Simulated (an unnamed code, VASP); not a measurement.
# SiO2 (SiO2 (P3_121)): VASP beside the unnamed code

Aim: how closely do two programs agree when they are given the same cell, functional and k mesh? The cell is taken from a series of runs on this material, whose earlier steps may have relaxed or scaled it; both programs get it as it stands.

Main program and level: unnamed code; plane waves, with VASP 6.6.1 beside it; single point at PBEsol.

### 1. The structure

The cell holds 36 atoms: 12 Si and 24 O. Its edges and angles: a = 7.354 Å, b = 7.354 Å, c = 9.895 Å, α = 70.3°, β = 70.3°, γ = 71.3°.

### 2. The unnamed code: relaxation, PBEsol

The unnamed code runs on its default PAW (the set named soft_2) files.

This run makes the geometry at which the two programs are then compared.

input.yaml reads:

```yaml
crystal:
  lattice:
    - [-2.4738670892, 4.2848634897, 5.4409843115]
    - [4.9477341785, 0.0, 5.4409843115]
    - [4.9477341785, 8.5697269795, 0.0]
  atoms:
    - { symbol: Si, position: [0.0, 0.0, 0.2648393527] }
    - { symbol: Si, position: [0.5, 0.5, 0.0148393526] }
    - { symbol: Si, position: [0.0684939807, 0.598172686, 0.200913657] }
    - { symbol: Si, position: [0.5684939807, 0.098172686, 0.450913657] }
    - { symbol: Si, position: [0.4315060193, 0.901827314, 0.2842469904] }
    - { symbol: Si, position: [0.9315060193, 0.401827314, 0.0342469904] }
    - { symbol: O, position: [0.4655148085, 0.3199812777, 0.4735000845] }
    - { symbol: O, position: [0.9655148085, 0.8199812777, 0.2235000845] }
    - { symbol: O, position: [0.1929054331, 0.9259239864, 0.3307805181] }
    - { symbol: O, position: [0.6929054331, 0.4259239864, 0.080780518] }
    - { symbol: O, position: [0.0198238877, 0.4323388652, 0.3565973328] }
    - { symbol: O, position: [0.5198238877, 0.9323388652, 0.1065973328] }
    - { symbol: O, position: [0.0344851915, 0.1800187223, 0.1162481276] }
    - { symbol: O, position: [0.5344851915, 0.6800187223, 0.3662481276] }
    - { symbol: O, position: [0.4801761123, 0.0676611348, 0.3326787092] }
    - { symbol: O, position: [0.9801761123, 0.5676611348, 0.0826787092] }
    - { symbol: O, position: [0.3070945669, 0.5740760136, 0.1401952278] }
    - { symbol: O, position: [0.8070945669, 0.0740760136, 0.3901952278] }
    - { symbol: Si, position: [0.0, 0.0, 0.7648393526] }
    - { symbol: Si, position: [0.5, 0.5, 0.5148393526] }
    - { symbol: Si, position: [0.0684939807, 0.598172686, 0.700913657] }
    - { symbol: Si, position: [0.5684939807, 0.098172686, 0.950913657] }
    - { symbol: Si, position: [0.4315060193, 0.901827314, 0.7842469904] }
    - { symbol: Si, position: [0.9315060193, 0.401827314, 0.5342469904] }
    - { symbol: O, position: [0.4655148085, 0.3199812777, 0.9735000845] }
    - { symbol: O, position: [0.9655148085, 0.8199812777, 0.7235000845] }
    - { symbol: O, position: [0.1929054331, 0.9259239864, 0.8307805181] }
    - { symbol: O, position: [0.6929054331, 0.4259239864, 0.580780518] }
    - { symbol: O, position: [0.0198238877, 0.4323388652, 0.8565973328] }
    - { symbol: O, position: [0.5198238877, 0.9323388652, 0.6065973328] }
    - { symbol: O, position: [0.0344851915, 0.1800187223, 0.6162481276] }
    - { symbol: O, position: [0.5344851915, 0.6800187223, 0.8662481276] }
    - { symbol: O, position: [0.4801761123, 0.0676611348, 0.8326787092] }
    - { symbol: O, position: [0.9801761123, 0.5676611348, 0.5826787092] }
    - { symbol: O, position: [0.3070945669, 0.5740760136, 0.6401952279] }
    - { symbol: O, position: [0.8070945669, 0.0740760136, 0.8901952278] }
basis:
  ecutwfc: 420
  xc_grid: 2
hamiltonian:
  xc: pbesol
kpoints:
  mp_grid: { grid: [1, 1, 1] }
scf:
  occupations: { method: fermi_dirac, width: 0.01 }
  max_iter: 100
  lower_state_search: "off"
output:
  forces: true
relax:
  f_tol: 0.015
  max_steps: 120
  random_displacement: { amplitude: 0.06, seed: 87 }
checkpoint:
  write: "../pristine.rattled.run"
  compress: false
  write_wavefunctions: false
  write_every: 100000
```

Run with:

```sh
dft run input.yaml --threads 8 --pin off --max-ram 15073MiB --backend cpu --events-out ev --progress --plain --runs-dir out
```

Numbers of over 12 decimals in the logs are rounded to 6 here.

The log of the run:

```text
Engine: dft, aarch64-unknown-linux-gnu
Pseudopotentials: kind: paw
Pseudopotential: Si, paw, valence charge 4, recommended cutoff 420 eV (normal), Si.paw
Pseudopotential: O, paw, valence charge 6, recommended cutoff 420 eV (normal), O.paw
Functional definition: PBEsol
  exchange = pbesol_x
  correlation = pbesol_c
Crystal: 36 atoms, lattice volume = 461.403 Å³
Basis set: ecut = 420 eV, 8991 PW (Γ), exchange–correlation on 100×100×144 points (8 copies of the dense FFT grid, shifted against one another)
Bands: 132, of which v1, the nominal top of the filled ones, is band 96 counted from 1 (95 counted from 0)
Symmetry: 1 space group operations
k-points: 1
Non-local potential: Si, projectors of the file, l = 0: 2, l = 1: 2, l = 2: 2
Non-local potential: O, projectors of the file, l = 0: 2, l = 1: 2, l = 2: 1
PAW form: soft (Blöchl's): semilocal exchange-correlation on the pseudo side does not see the compensation charge
PAW frozen core: Si, regenerated for the run's functional, and the local potential with it (the file was generated under x = pbe(κ = 0.804, μ = 0.219515), c = pbe(β = 0.066725))
PAW frozen core: O, regenerated for the run's functional, and the local potential with it (the file was generated under x = pbe(κ = 0.804, μ = 0.219515), c = pbe(β = 0.066725))
PAW one-centre angular grid: Si, 110 points (default); XC on 64 Gauss nodes
PAW one-centre angular grid: O, 110 points (default); XC on 64 Gauss nodes
Initial density: superposition of atomic densities (neutral atoms: chi_scale 0, normalization atom), corrected by the library's trained network
Initial wavefunctions: pseudopotential atomic-orbital guess
Functional: x = pbesol(κ = 0.804, μ = 0.123457), c = pbesol(β = 0.046)
SCF iter   1: F=—  HF=-20957.383309 eV  |F-HF|=—  |Δ(HF+E_count)|=         —  Δρ=1.21e-2  dr2=5.13e-1  ethr=1.77e-3  ⟨swp⟩=7.0  Hψ=638  notcnv=0  defer=14
preconditioner: auto → Resta (q_TF=auto, 2.357 Å⁻¹)  ε∞=3.1  [insulator: Δε(μ)=5.431 eV  Ē_g=16.529 eV  σ=0.010 eV  W_gap=1.00  n_scr=102 (ndim 8)  ℏωp=24.0 eV  f_vac=0.118  D(μ)=0.00/eV (n_scr^D=0)  ε∞_Penn≈3.1]
SCF iter   2: F=—  HF=-20957.237051 eV  |F-HF|=—  |Δ(HF+E_count)|=   1.46e-1  Δρ=1.68e-3  dr2=4.87e-3  ethr=2.67e-4  ⟨swp⟩=2.0  Hψ=228  notcnv=0  defer=32
SCF iter   3: F=—  HF=-20957.239052 eV  |F-HF|=—  |Δ(HF+E_count)|=   2.00e-3  Δρ=7.67e-4  dr2=1.68e-3  ethr=2.54e-6  ⟨swp⟩=2.0  Hψ=174  notcnv=0  defer=32
SCF iter   4: F=—  HF=-20957.239962 eV  |F-HF|=—  |Δ(HF+E_count)|=   9.10e-4  Δρ=3.07e-4  dr2=3.36e-4  ethr=8.77e-7  ⟨swp⟩=2.0  Hψ=152  notcnv=0  defer=32
SCF iter   5: F=—  HF=-20957.239984 eV  |F-HF|=—  |Δ(HF+E_count)|=   2.15e-5  Δρ=5.55e-5  dr2=1.80e-5  ethr=1.75e-7  ⟨swp⟩=2.0  Hψ=175  notcnv=0  defer=32
SCF iter   6: F=-20957.240021 eV  HF=-20957.240018 eV  |F-HF|=2.82e-6  |Δ(HF+E_count)|=   3.40e-5  Δρ=1.67e-5  dr2=1.44e-6  ethr=2.93e-9  ⟨swp⟩=4.0  Hψ=400  notcnv=0
SCF 1 converged in 6 iterations: F = -20957.240021 eV  dr2 = 1.44e-6
  greatest PAW one-centre occupation: 0.865 electrons in one spin orbital (limit 2), on the O atom at site 30 (counted from 0), in its partial waves of l = 0
relax step   1: F+E_penalty+E_count = -20957.24002084 eV  Δ(F+E_penalty+E_count) = +0.000e0 eV  max|allowed force component| = 3.972e0 eV/Å  Δτ_max = 0.0000 Å  (6 SCF iters, dr2 threshold 5.63e-6 eV, accepted)
[...]
relax step   6: F+E_penalty+E_count = -20959.19508794 eV  Δ(F+E_penalty+E_count) = +1.021e-4 eV  max|allowed force component| = 2.660e-2 eV/Å  Δτ_max = 0.0392 Å  (7 SCF iters, rejected (line search))
[...]
relax step   7: F+E_penalty+E_count = -20959.19581058 eV  Δ(F+E_penalty+E_count) = -6.206e-4 eV  max|allowed force component| = 1.355e-2 eV/Å  Δτ_max = 0.0196 Å  (7 SCF iters, accepted)
SCF converged after 7 iterations
Free energy (F): -20959.195811 eV
Harris-Foulkes:  -20959.195811 eV  (|F-HF|=3.30e-9)
Internal energy: -20959.195811 eV  (E = F + TS)
E sigma→0 (E₀):  -20959.195811 eV
Fermi energy:    5.068938 eV
--- Per-component energies (eV) ---
  E_band       = -861.354914
  E_kinetic    = 4810.299867
  E_local      = -11848.033537  (includes V_loc(G=0)·N_el)
  E_nonlocal   = 1451.352505
  E_hartree    = 4233.117227
  E_xc         = -2417.720218
  E_vxc        = -2822.927748  (∫ρ·V_xc dr)
  E_paw        = -9670.832832  (= ΣΔE_a)
  E_vpaw       = -918.343240  (= ΣTr[D̂ρ^β])
  E_aug_tail   = 0.062373  (compensation charges beyond the density's cutoff)
  E_ewald      = -7518.666833
  E_core_change = 1.225638  (= ΣΔE_core)
  E_smearing   = -0.000000  (= −TS)
  E_closure    = 0.000000  (closes the sum)
  Σ components = -20959.195811   (vs F -20959.195811, Δ=0.00e0)
--- Forces (eV/Å), atoms counted from 1 ---
  atom   1  Si     0.00238627     0.00225909     0.00662015
  atom   2  Si     0.00050345    -0.00212599     0.00821856
  atom   3  Si     0.00293413     0.00367585    -0.00194458
  atom   4  Si     0.00210005     0.00361209    -0.00136571
  atom   5  Si    -0.00095324    -0.00313901    -0.00186816
  atom   6  Si    -0.00068185    -0.00298180    -0.00133911
  atom   7  O     -0.00829802     0.00296033    -0.00328597
  atom   8  O     -0.01164512    -0.00076430     0.00083233
  atom   9  O     -0.00785261    -0.01250413     0.00654326
  atom  10  O     -0.00794858    -0.01087675     0.00192633
  atom  11  O      0.00695072    -0.00618915    -0.00595885
  atom  12  O      0.00921275    -0.00872336    -0.00571723
  atom  13  O     -0.00705185     0.00691140     0.00394111
  atom  14  O     -0.00394523     0.01354898     0.00300134
  atom  15  O      0.00582915    -0.00050574    -0.00742039
  atom  16  O      0.00912064    -0.00199557    -0.00761727
  atom  17  O      0.00457966     0.01003985    -0.00016688
  atom  18  O      0.00507276     0.00773993     0.00150612
  atom  19  Si     0.00320651    -0.00470122     0.00566524
  atom  20  Si     0.00296024    -0.00154112     0.00716954
  atom  21  Si     0.00217558     0.00400518    -0.00092821
  atom  22  Si     0.00110270     0.00411481    -0.00140722
  atom  23  Si    -0.00431563    -0.00345763    -0.00116901
  atom  24  Si    -0.00555898    -0.00247747    -0.00121601
[...]
atom  29  O      0.00998690    -0.00657652    -0.00514820
  atom  30  O      0.00965931    -0.00833582    -0.00269490
  atom  31  O     -0.00666143     0.00606533     0.00297761
  atom  32  O     -0.00758308     0.00781884    -0.00187257
  atom  33  O      0.01235304    -0.00281449    -0.00525165
  atom  34  O      0.00724682    -0.00158387    -0.00273639
  atom  35  O      0.00535208     0.00904509     0.00028643
  atom  36  O      0.00315529     0.01325833     0.00292920
  max |Σ_I F_I| component: 2.66e-6 eV/Å
--- Relaxed structure (7 steps of the walk, 5 accepted, 0 SCFs on fresh bases) ---
  F+E_penalty+E_count = -20959.19581058 eV   max|allowed force component| = 1.355e-2 eV/Å
  atoms:
    - { symbol: Si, position: [-0.0010627, -0.00081874, 0.264623] }
    - { symbol: Si, position: [0.499063, 0.499447, 0.014580] }
    - { symbol: Si, position: [0.068527, 0.597271, 0.201064] }
    - { symbol: Si, position: [0.568352, 0.097177, 0.450982] }
    - { symbol: Si, position: [0.431307, 0.900841, 0.283820] }
    - { symbol: Si, position: [0.931520, 0.400882, 0.033911] }
    - { symbol: O, position: [0.463615, 0.317730, 0.475532] }
    - { symbol: O, position: [0.963617, 0.817710, 0.225829] }
    - { symbol: O, position: [0.192986, 0.924866, 0.329021] }
    - { symbol: O, position: [0.693189, 0.425165, 0.078870] }
    - { symbol: O, position: [0.022291, 0.430799, 0.356689] }
    - { symbol: O, position: [0.521987, 0.930984, 0.106466] }
    - { symbol: O, position: [0.032706, 0.178103, 0.115362] }
    - { symbol: O, position: [0.532804, 0.677995, 0.364944] }
    - { symbol: O, position: [0.479791, 0.066078, 0.333108] }
    - { symbol: O, position: [0.980059, 0.566123, 0.083158] }
    - { symbol: O, position: [0.306795, 0.575980, 0.139515] }
    - { symbol: O, position: [0.806643, 0.075723, 0.389531] }
    - { symbol: Si, position: [-0.00102479, -0.00068849, 0.764640] }
    - { symbol: Si, position: [0.498931, 0.499205, 0.514313] }
    - { symbol: Si, position: [0.068329, 0.597347, 0.700992] }
    - { symbol: Si, position: [0.568313, 0.097575, 0.950917] }
    - { symbol: Si, position: [0.431294, 0.901111, 0.783938] }
    - { symbol: Si, position: [0.931156, 0.400931, 0.533998] }
    - { symbol: O, position: [0.463700, 0.318069, 0.975660] }
    - { symbol: O, position: [0.963732, 0.817794, 0.725833] }
    - { symbol: O, position: [0.192986, 0.925193, 0.829051] }
    - { symbol: O, position: [0.692902, 0.424835, 0.578797] }
    - { symbol: O, position: [0.022506, 0.430693, 0.856598] }
    - { symbol: O, position: [0.522016, 0.930727, 0.606619] }
    - { symbol: O, position: [0.032675, 0.178243, 0.615369] }
    - { symbol: O, position: [0.532795, 0.678476, 0.865377] }
    - { symbol: O, position: [0.479806, 0.066558, 0.832969] }
    - { symbol: O, position: [0.979137, 0.566340, 0.583429] }
    - { symbol: O, position: [0.306575, 0.575987, 0.639081] }
    - { symbol: O, position: [0.806597, 0.076022, 0.889427] }
```

It took 11 s on 8 threads of Arm Neoverse N1, shared host; peak memory 0.53 GiB.

### 3. VASP: single point, PBEsol

The same cell, functional, mesh and smearing now go to VASP, with its own data sets and cutoff.

Lines of VASP's logs that name or quote its potential files are left out.

INCAR reads:

```
SYSTEM = SiO2
PREC = Accurate
ENCUT = 520
EDIFF = 1E-06
NELM = 120
ISMEAR = -1
SIGMA = 0.01
LREAL = Auto
ALGO = Normal
GGA = PS
NBANDS = 124
LORBIT = 11
LWAVE = .FALSE.
LCHARG = .FALSE.
ISIF = 2
LASPH = .TRUE.
GGA_COMPAT = .FALSE.
EFERMI = MIDGAP
```

POSCAR reads:

```
SiO2
1.0
   -2.4738670892      4.2848634897      5.4409843115
    4.9477341785      0.0000000000      5.4409843115
    4.9477341785      8.5697269795      0.0000000000
Si O
12 24
Direct
    0.9942030952      0.0007744679      0.2615078579
    0.4928840937      0.4971014845      0.0155796028
    0.0664714697      0.6070823931      0.1993169480
    0.5690645709      0.0916454760      0.4564761522
    0.4266346489      0.8957330677      0.2866274241
    0.9315964290      0.4021116989      0.0402125383
    0.0005996947      0.0056561587      0.7587878127
    0.5012829052      0.5004595532      0.5203803099
    0.0746920754      0.5981648546      0.6951284058
    0.5774009411      0.0963323009      0.9490458457
    0.4342114073      0.8931090896      0.7845817504
    0.9399467961      0.4014792368      0.5337990699
    0.4648580162      0.3169615511      0.4687950816
    0.9593594561      0.8155440259      0.2276611259
    0.1911793944      0.9282373602      0.3248371155
    0.6961283530      0.4178550097      0.0843912575
    0.0276416431      0.4263499251      0.3562474441
    0.5150674830      0.9405160193      0.1043773214
    0.0323416139      0.1835680328      0.1213822333
    0.5339036402      0.6724477522      0.3655456927
    0.4735820208      0.0741960704      0.3348016450
    0.9744523983      0.5672070735      0.0797488062
    0.2995965880      0.5714156643      0.1416491472
    0.8013759511      0.0799994997      0.3935113048
    0.4726374795      0.3205381212      0.9682860306
    0.9630562520      0.8123017433      0.7252732137
    0.1996426065      0.9232351028      0.8258760987
    0.6895338513      0.4249556699      0.5763893748
    0.0202428112      0.4380617633      0.8595435228
    0.5238900595      0.9255199275      0.6037844174
    0.0347393693      0.1717705075      0.6202190055
    0.5257167028      0.6805755091      0.8680315852
    0.4867868527      0.0649855525      0.8277056906
    0.9731614567      0.5646661718      0.5870367885
    0.3108478718      0.5767110189      0.6435166857
    0.8078843972      0.0791990280      0.8839553069
```

KPOINTS reads:

```
Automatic mesh
0
Gamma
1 1 1
0 0 0
```

PAW data sets: Si and O (PBE family, release 64).

Run with:

```sh
mpirun -np 4 vasp_gam
```

The log of the run:

```text
[banner, memory and clock lines left out]
running    4 mpi-ranks, on    1 nodes
[...]
|                                                                             |
|               ----> ADVICE to this user running VASP <----                  |
|                                                                             |
|     You enforced a specific xc type in the INCAR file but a different       |
|     [... a line on the potential file left out ...]
|     I HOPE YOU KNOW WHAT YOU ARE DOING!                                     |
|                                                                             |

 LDA part: xc-table for (Slater+PW92), standard interpolation
 POSCAR, INCAR and KPOINTS ok, starting setup
[...]
entering main loop
       N       E                     dE             d eps       ncg     rms          rms(c)
DAV:   1     0.169336161044E+04    0.16934E+04   -0.11472E+05   256   0.152E+03
DAV:   2    -0.186222142212E+03   -0.18796E+04   -0.18196E+04   308   0.367E+02
DAV:   3    -0.326633339174E+03   -0.14041E+03   -0.13960E+03   296   0.108E+02
DAV:   4    -0.329213666131E+03   -0.25803E+01   -0.25713E+01   296   0.159E+01
[...]
DAV:  14    -0.293900824230E+03   -0.12188E-04   -0.20955E-05   272   0.173E-02    0.145E-02
DAV:  15    -0.293900826892E+03   -0.26617E-05   -0.51207E-06   280   0.791E-03    0.518E-03
DAV:  16    -0.293900827568E+03   -0.67629E-06   -0.93961E-07   192   0.324E-03
   1 F= -.29390083E+03 E0= -.29390083E+03  d E =0.000000E+00
```

From OUTCAR (step 3):

```text
  Total        6.3058310      1.4876740      8.8975381     -6.2891187     -4.8509279     -0.3090418
  in kB       21.8963687      5.1657993     30.8958128    -21.8383368    -16.8443627     -1.0731167
  external PRESSURE =      19.3193270 kB  Pullay stress =       0.0000000 kB

 POSITION                                       TOTAL-FORCE (eV/Angst)
 -----------------------------------------------------------------------------------
     -1.16182      6.50108      5.41366         1.780333      1.554006     -0.136854
      1.31728      2.24545      5.38650        -0.397319      2.103885      1.817553
      3.82541      1.99291      3.66480        -2.230469     -0.390031     -3.761848
      1.30417      6.35024      3.59491         0.664886     -2.446638      0.585531
      4.79457      4.28439      7.19498         0.371974      0.324221      2.531748
     -0.11614      4.33637      7.25669        -1.540038     -2.912430     -1.103381
      3.78078      6.50517      0.03404        -1.842930      3.859107     -3.945717
      3.81074      6.60745      5.45047        -1.629324     -3.317692     -2.281598
      6.21409      6.27711      3.66100         1.434826      2.066781     -1.567534
      3.74384     10.60715      3.66577         0.745013     -1.994946     -1.408623
      7.22659      8.58419      7.22193         1.143756     -1.437318      2.484657
      2.30220      8.60206      7.29868        -0.721537     -1.570592     -2.682899
      2.73772      6.00930      4.25387         2.128210      1.072060      1.138292
      2.78817      6.06172      9.65722         1.936696     -0.510829      0.900317
[...]
-----------------------------------------------------------------------------------
    total drift:                               -0.006247      0.014846     -0.008734

  FREE ENERGIE OF THE ION-ELECTRON SYSTEM (eV)
  ---------------------------------------------------
  free  energy   TOTEN  =      -293.9008275679 eV

  energy  without entropy=     -293.9008275679  energy(sigma->0) =     -293.90082757

[... 3 further parts left out ...]
[key lines of the parts left out:]
E-fermi :   3.7465
```

The PAW data sets were made with PBE, which is usual practice but a small mismatch for other functionals.

### 4. Differences

Known differences besides the PAW data sets themselves: the cutoff is 420 eV in the unnamed code and 520 eV in VASP (PREC = Accurate, projectors in real space); the unnamed code makes its cores anew for this functional, VASP keeps those of its PBE data sets. Total energies have different zeros and are not compared.

Forces on 10 of the 36 atoms, picked by the larger force of the two programs (eV/Å; atoms numbered as in POSCAR):

| atom | unnamed code x, y, z | VASP x, y, z |
| --- | --- | --- |
| Si3 | -2.218, -0.356, -3.696 | -2.230, -0.390, -3.762 |
| Si6 | -1.483, -2.888, -1.091 | -1.540, -2.912, -1.103 |
| Si7 | -1.820, 3.801, -3.900 | -1.843, 3.859, -3.946 |
| Si8 | -1.616, -3.290, -2.244 | -1.629, -3.318, -2.282 |
| Si9 | 1.437, 2.077, -1.531 | 1.435, 2.067, -1.568 |
| Si11 | 1.166, -1.419, 2.449 | 1.144, -1.437, 2.485 |
| Si12 | -0.703, -1.571, -2.601 | -0.722, -1.571, -2.683 |
| O22 | 2.616, 2.813, 3.045 | 2.666, 2.850, 3.111 |
| O28 | -2.023, 3.603, 2.585 | -2.069, 3.684, 2.631 |
| O31 | 0.841, -3.972, 3.762 | 0.851, -4.029, 3.821 |

The forces differ by 31 meV/Å r.m.s., which is 1.9 % of the r.m.s. force of 1.65 eV/Å (both taken over all components).

### 5. Summary of results

```json
{
  "r.m.s. force difference (single point, PBEsol)": "1.9 % of the r.m.s. force"
}
```

The r.m.s. force difference is 1.9 % of the r.m.s. force (single point, PBEsol), within the 3 % picked in this series as the mark of a large difference. 1 further run on this material is not shown. How closely two codes agree says nothing of how well the functional describes the real material.

[Lines on the potential files, build, host, timing and source positions are cut from VASP's logs without a mark.]

[Logs are printed without paths, hosts, clocks, repeated set-up lines and the standing remarks that a program may print on its own settings, such as how far it seeks lower states.]

[Hosts, paths, dates, database ids (printed as entryN), source tags and the programs' standing remarks are cut or masked in the printed files.]
